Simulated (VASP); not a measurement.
Crystal: YNiC2.

```xyz
4
Lattice="3.6105 0.0000 0.0000 0.0000 2.2428 2.9912 0.0000 -2.2428 2.9912" Properties=species:S:1:pos:R:3 pbc="T T T"
Y     0.0000    0.0000    0.0188
Ni    1.8053    0.0000    3.6698
C     1.8053    0.6846    1.8140
C     1.8053   -0.6846    1.8140
```

The cell is a database's computed one.

| Property | Result |
| --- | --- |
| Program | VASP 6.6.1 |
| Task | relaxation of cell and atoms |
| Functional | PBEsol |
| Potentials or basis | VASP PAW PBE potentials, release 64 (Y_sv, Ni, C) |
| Cutoff | 600 eV |
| k mesh | 12 × 12 × 12 |
| Occupations | gaussian, width 0.1 eV |
| Spin | no spin polarisation |

At the start: pressure -3.5 GPa; volume 12.11 Å³/atom.

Problem. How do energy, volume and symmetry change on relaxing?

Solution. Over 9 steps the energy falls by 4.3 meV/atom and the volume is 11.80 Å³/atom (-2.5 %); space group Amm2 (No. 38, to 0.05 Å).

The path:
```csv
step,energy change (eV),largest force (eV/Å),pressure (GPa),volume (Å³)
1,0.0000,0.2122,-3.50,48.44
2,-0.0081,0.2892,2.61,46.61
3,-0.0148,0.0808,-0.02,47.33
4,-0.0168,0.0678,0.23,47.21
5,-0.0168,0.0939,0.25,47.19
6,-0.0157,0.2785,-0.70,47.27
7,-0.0170,0.0279,-0.01,47.21
8,-0.0171,0.0066,0.00,47.21
9,-0.0171,0.0032,0.00,47.21
```

Final structure:
```cif
data_structure
_symmetry_space_group_name_H-M 'P 1'
_symmetry_Int_Tables_number 1
_cell_length_a 3.5522
_cell_length_b 3.7169
_cell_length_c 3.7169
_cell_angle_alpha 74.169
_cell_angle_beta 90.000
_cell_angle_gamma 90.000
_cell_volume 47.21
loop_
_atom_site_label
_atom_site_type_symbol
_atom_site_fract_x
_atom_site_fract_y
_atom_site_fract_z
_atom_site_occupancy
Y1 Y 0.00000 0.00328 0.00328 1
Ni1 Ni 0.50000 0.61397 0.61397 1
C1 C 0.50000 0.45615 0.14960 1
C2 C 0.50000 0.14960 0.45615 1
```

Caveat: the PAW data sets were made with another functional, which shifts forces and pressure a little.

Cost: the PBEsol cell relaxation behind this (4 atoms in its input) took 40 min of wall time on one MPI rank of Intel Xeon Platinum 8559C (Emerald Rapids). Launch command: `mpirun -np 1 vasp_std > vasp.out`. The host was shared, so the time is rough.
